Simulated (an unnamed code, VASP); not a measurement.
# B2Ru in two plane-wave programs

Wanted: the spread between two codes on one cell, functional and k mesh. The cell is taken from a series of runs on this material, whose earlier steps may have relaxed, scaled, displaced or heated it; both programs get it as it stands.

Calculated with the unnamed code; plane waves, with VASP 6.6.1 beside it; PBE.

## (1) The structure

It takes space group Pmmn (No. 59, orthorhombic). The conventional cell has a = 2.865 Å, b = 4.645 Å, c = 4.045 Å, α = 90.00°, β = 90.00°, γ = 90.00°. Nearest to B lie 3 B at 1.77 to 1.90 Å and 4 Ru at 2.16 to 2.25 Å. Nearest to Ru lie 8 B at 2.16 to 2.25 Å. Farther neighbours are not listed.

As a file:

```cif
data_structure
_symmetry_space_group_name_H-M 'P 1'
_symmetry_Int_Tables_number 1
_cell_length_a 2.8650
_cell_length_b 4.6450
_cell_length_c 4.0450
_cell_angle_alpha 90.000
_cell_angle_beta 90.000
_cell_angle_gamma 90.000
_cell_volume 53.83
loop_
_atom_site_label
_atom_site_type_symbol
_atom_site_fract_x
_atom_site_fract_y
_atom_site_fract_z
_atom_site_occupancy
B1 B 0.00000 0.80900 0.36100 1
B2 B 0.00000 0.19100 0.36100 1
B3 B 0.50000 0.30900 0.63900 1
B4 B 0.50000 0.69100 0.63900 1
Ru5 Ru 0.00000 0.00000 0.84920 1
Ru6 Ru 0.50000 0.50000 0.15080 1
```

## (2) VASP: relaxation of cell and atoms, PBE

The relaxed volume is the usual yardstick between codes: in a stiff, nearly cubic crystal its relative difference is about their pressure difference at one cell divided by the bulk modulus.

Lines of VASP's logs that name or quote its potential files are left out.

INCAR

```
SYSTEM = B2Ru
PREC = Accurate
ENCUT = 500
EDIFF = 1E-07
NELM = 120
ISMEAR = 1
SIGMA = 0.25
LREAL = .FALSE.
ALGO = Normal
GGA = PE
NBANDS = 26
LASPH = .TRUE.
LORBIT = 11
LWAVE = .FALSE.
LCHARG = .FALSE.
ISIF = 3
IBRION = 2
NSW = 80
EDIFFG = -0.005
GGA_COMPAT = .FALSE.
NELMIN = 4
KPAR = 2
```

POSCAR

```
B2Ru
1.0
    2.8650000000      0.0000000000      0.0000000000
    0.0000000000      4.6450000000      0.0000000000
    0.0000000000      0.0000000000      4.0450000000
B Ru
4 2
Direct
    0.0000000000      0.8090000000      0.3610000000
    0.0000000000      0.1910000000      0.3610000000
    0.5000000000      0.3090000000      0.6390000000
    0.5000000000      0.6910000000      0.6390000000
    0.0000000000      0.0000000000      0.8492000000
    0.5000000000      0.5000000000      0.1508000000
```

KPOINTS

```
Automatic mesh
0
Gamma
16 10 12
0 0 0
```

PAW data sets: B and Ru_pv (PBE family, release 64).

Started as:

```sh
mpirun -np 2 vasp_std
```

Numbers of over 12 decimals in the logs are rounded to 6 here.

Output:

```text
[banner, memory and clock lines left out]
running    2 mpi-ranks, on    1 nodes
 distrk:  each k-point on    1 cores,    2 groups
 distr:  one band on    1 cores,    1 groups

 POSCAR found type information on POSCAR B Ru
 POSCAR found :  2 types and       6 ions
 LDA part: xc-table for (Slater+PW92), standard interpolation
 POSCAR, INCAR and KPOINTS ok, starting setup
 FFT: planning ... GRIDC
 FFT: planning ... GRID_SOFT
 FFT: planning ... GRID
 WAVECAR not read
 entering main loop
       N       E                     dE             d eps       ncg     rms          rms(c)
DAV:   1     0.334454827247E+03    0.33445E+03   -0.21844E+04 19664   0.153E+03
DAV:   2    -0.377826457875E+02   -0.37224E+03   -0.36443E+03 20710   0.438E+02
DAV:   3    -0.531307962564E+02   -0.15348E+02   -0.15110E+02 24168   0.822E+01
DAV:   4    -0.533394961859E+02   -0.20870E+00   -0.20816E+00 23470   0.918E+00
DAV:   5    -0.533424617636E+02   -0.29656E-02   -0.29646E-02 24416   0.111E+00    0.359E+01
DAV:   6    -0.488265604996E+02    0.45159E+01   -0.51866E+01 21562   0.541E+01    0.961E+00
DAV:   7    -0.470760141489E+02    0.17505E+01   -0.14461E+01 21208   0.292E+01    0.667E+00
DAV:   8    -0.469924997170E+02    0.83514E-01   -0.44353E-01 22326   0.487E+00    0.195E+00
DAV:   9    -0.469880426418E+02    0.44571E-02   -0.34185E-02 22690   0.118E+00    0.243E-01
DAV:  10    -0.469873100686E+02    0.73257E-03   -0.46176E-03 22342   0.510E-01    0.810E-02
DAV:  11    -0.469873002436E+02    0.98251E-05   -0.35528E-04 21402   0.149E-01    0.227E-02
DAV:  12    -0.469873025844E+02   -0.23408E-05   -0.19784E-05 25152   0.335E-02    0.128E-02
DAV:  13    -0.469873010256E+02    0.15588E-05   -0.77430E-06 21940   0.207E-02    0.127E-03
DAV:  14    -0.469873010952E+02   -0.69600E-07   -0.41698E-07 21022   0.450E-03
   1 F= -.46987301E+02 E0= -.46988386E+02  d E =-.469873E+02
[...]
2 F= -.47002866E+02 E0= -.47004360E+02  d E =-.155654E-01
[...]
3 F= -.47007403E+02 E0= -.47008764E+02  d E =-.201022E-01
[...]
4 F= -.47009087E+02 E0= -.47010504E+02  d E =-.168393E-02
[...]
5 F= -.47009556E+02 E0= -.47010954E+02  d E =-.215222E-02
[...]
6 F= -.47010908E+02 E0= -.47012349E+02  d E =-.135293E-02
[...]
7 F= -.47010954E+02 E0= -.47012402E+02  d E =-.139863E-02
 curvature:  -0.77 expect dE=-0.577E-04 dE for cont linesearch -0.462E-08
 trial: gam= 0.02927 g(F)=  0.443E-04 g(S)=  0.301E-04 ort = 0.480E-05 (trialstep = 0.913E+00)
 search vector abs. value=  0.780E-04
 bond charge predicted
       N       E                     dE             d eps       ncg     rms          rms(c)
DAV:   1    -0.470110775402E+02   -0.12338E-03   -0.96798E-03 19858   0.112E+00    0.956E-02
DAV:   2    -0.470110208697E+02    0.56671E-04   -0.83981E-04 20324   0.267E-01    0.391E-02
DAV:   3    -0.470109927825E+02    0.28087E-04   -0.91458E-05 21946   0.709E-02    0.191E-02
DAV:   4    -0.470109856979E+02    0.70846E-05   -0.35150E-05 22942   0.410E-02    0.782E-03
DAV:   5    -0.470109855498E+02    0.14812E-06   -0.16140E-06 21390   0.905E-03    0.440E-03
DAV:   6    -0.470109852235E+02    0.32634E-06   -0.25501E-07 15474   0.298E-03    0.984E-04
DAV:   7    -0.470109851842E+02    0.39269E-07   -0.22674E-08  9988   0.105E-03
   8 F= -.47010985E+02 E0= -.47012416E+02  d E =-.310143E-04
 trial-energy change:   -0.000031  1 .order   -0.000031   -0.000068    0.000005
 step:   0.8466(harm=  0.8466)  dis= 0.00051  next Energy=   -47.010986 (dE=-0.316E-04)
 reached required accuracy - stopping structural energy minimisation
```

Parts of OUTCAR (step 2):

```text
ion  position               nearest neighbor table
   1  0.000  0.809  0.361-   2 1.77   4 1.90   4 1.90   5 2.16   6 2.20   6 2.20   5 2.25
   2  0.000  0.191  0.361-   1 1.77   3 1.90   3 1.90   5 2.16   6 2.20   6 2.20   5 2.25
   3  0.500  0.309  0.639-   4 1.77   2 1.90   2 1.90   6 2.16   5 2.20   5 2.20   6 2.25
   4  0.500  0.691  0.639-   3 1.77   1 1.90   1 1.90   6 2.16   5 2.20   5 2.20   6 2.25
   5  0.000  0.000  0.849-   1 2.16   2 2.16   3 2.20   4 2.20   3 2.20   4 2.20   1 2.25   2 2.25
                             6 2.99   6 2.99   6 2.99   6 2.99
   6  0.500  0.500  0.151-   3 2.16   4 2.16   1 2.20   2 2.20   1 2.20   2 2.20   3 2.25   4 2.25
                             5 2.99   5 2.99   5 2.99   5 2.99

  LATTYP: Found a simple orthorhombic cell.
 ALAT       =     2.8650000000
 B/A-ratio  =     1.4118673647
 C/A-ratio  =     1.6212914485

 Subroutine GETGRP returns: Found  8 space group operations
 (whereof  4 operations were pure point group operations)

The static configuration has the point symmetry C_2v.
 The point group associated with its full space group is D_2h.

 Found    378 irreducible k-points:

   k-points           NKPTS =    378   k-points in BZ     NKDIM =    378   number of bands    NBANDS=     26

   dimension x,y,z NGX =    24 NGY =   36 NGZ =   30
   dimension x,y,z NGXF=    48 NGYF=   72 NGZF=   60

   ENCUT  =  500.0 eV  36.75 Ry    6.06 a.u.   5.22  8.47  7.37*2*pi/ulx,y,z

   NELECT =      40.0000    total number of electrons

 k-points in reciprocal lattice and weights: Automatic mesh
   0.00000000  0.00000000  0.00000000       0.001
   0.06250000  0.00000000  0.00000000       0.001
   0.12500000  0.00000000  0.00000000       0.001
   0.18750000  0.00000000  0.00000000       0.001
   0.25000000  0.00000000  0.00000000       0.001
   0.31250000  0.00000000  0.00000000       0.001
   0.37500000  0.00000000  0.00000000       0.001
   0.43750000  0.00000000  0.00000000       0.001
   0.50000000  0.00000000  0.00000000       0.001
[...]
0.43750000  0.50000000  0.50000000       0.001
   0.50000000  0.50000000  0.50000000       0.001

 average (electrostatic) potential at core
       1 -22.7683       2 -22.7683       3 -22.7683       4 -22.7683       5 -70.1404
       6 -70.1404

 E-fermi :  10.4740

 k-point     1 :       0.0000    0.0000    0.0000
  band No.  band energies     occupation
    ...
     17       7.4654      2.00000
     18       8.3278      2.00000
     19       8.6952      2.00000
     20       9.3041      2.00000
     21      10.4879      0.90566
     22      12.2221     -0.00000
     23      14.4504     -0.00000
     24      14.5703     -0.00000
     25      14.6620     -0.00000
     26      15.3660     -0.00000

 k-point     2 :       0.0625    0.0000    0.0000
  band No.  band energies     occupation
    ...
     17       7.3805      2.00000
     18       8.3033      2.00000
     19       8.6908      2.00000
     20       9.4240      2.00000
     21      10.5281      0.64286
     22      12.2093     -0.00000
     23      14.3566     -0.00000
     24      14.4374     -0.00000
     25      14.7883     -0.00000
     26      15.4430     -0.00000

 k-point     3 :       0.1250    0.0000    0.0000
  band No.  band energies     occupation
    ...
     16       6.7020      2.00000
     17       7.1957      2.00000
     18       8.2272      2.00000
     19       8.7038      2.00000
     20       9.7320      2.00022
     21      10.6538      0.06704
     22      12.1627     -0.00000
     23      13.9901     -0.00000
     24      14.3829     -0.00000
     25      14.9700     -0.00000
    ...

  Total       -0.0135119     -0.0121138      0.0029412      0.0000000      0.0000000      0.0000000
  in kB       -0.3992484     -0.3579373      0.0869056      0.0000000      0.0000000      0.0000000
  external PRESSURE =      -0.2234267 kB  Pullay stress =       0.0000000 kB

  energy-cutoff  :      500.00
  volume of cell :       54.22
      direct lattice vectors                 reciprocal lattice vectors
     2.874705711  0.000000000  0.000000000     0.347861695  0.000000000  0.000000000
     0.000000000  4.655062295  0.000000000     0.000000000  0.214819896  0.000000000
     0.000000000  0.000000000  4.051957093     0.000000000  0.000000000  0.246794321

 POSITION                                       TOTAL-FORCE (eV/Angst)
 -----------------------------------------------------------------------------------
      2.87471      3.74450      1.47319         0.000000     -0.000325     -0.000085
      2.87471      0.91056      1.47319        -0.000000      0.000325     -0.000085
      1.43735      1.41697      2.57877         0.000000     -0.000325      0.000085
      1.43735      3.23809      2.57877         0.000000      0.000325      0.000085
      2.87471      4.65506      3.43629         0.000000      0.000000      0.002380
      1.43735      2.32753      0.61567         0.000000      0.000000     -0.002380
 -----------------------------------------------------------------------------------
    total drift:                                0.000000     -0.000000     -0.000000

  FREE ENERGIE OF THE ION-ELECTRON SYSTEM (eV)
  ---------------------------------------------------
  free  energy   TOTEN  =       -47.0109851842 eV

  energy  without entropy=      -47.0152768001  energy(sigma->0) =      -47.01241572

 reached required accuracy - stopping structural energy minimisation

 total charge
# of ion       s       p       d       tot
------------------------------------------
    1        0.684   1.196   0.000   1.880
    2        0.684   1.196   0.000   1.880
    3        0.684   1.196   0.000   1.880
    4        0.684   1.196   0.000   1.880
    5        0.373   6.393   6.109  12.875
    6        0.373   6.393   6.109  12.875
--------------------------------------------------
tot          3.483  17.568  12.217  33.269

[... 3 further parts left out ...]
```

CONTCAR:

```
B2Ru
   1.00000000000000
     2.8747057113522314    0.0000000000000000    0.0000000000000000
     0.0000000000000000    4.6550622945099178    0.0000000000000000
     0.0000000000000000    0.0000000000000000    4.0519570931036819
  B               Ru
     4     2
Direct
     1.0000000000000000    0.8043934390529667    0.3635753974079514
     1.0000000000000000    0.1956065609470333    0.3635753974079514
     0.5000000000000000    0.3043934390529667    0.6364246025920487
     0.5000000000000000    0.6956065609470333    0.6364246025920487
     1.0000000000000000    1.0000000000000000    0.8480558980417341
     0.5000000000000000    0.5000000000000000    0.1519441019582660
```

The run keeps the 8 symmetry operations of its start, so it cannot find a distortion of lower symmetry.

(Continued in part 2 of 2.)

[Lines on the potential files, build, host, timing and source positions are cut from VASP's logs without a mark.]

[Logs are printed without paths, hosts, clocks, repeated set-up lines and the standing remarks that a program may print on its own settings, such as how far it seeks lower states.]

[Hosts, paths, dates, database ids (printed as entryN), source tags and the programs' standing remarks are cut or masked in the printed files.]

[VASP runs that did not converge can be left out without a line of their own.]
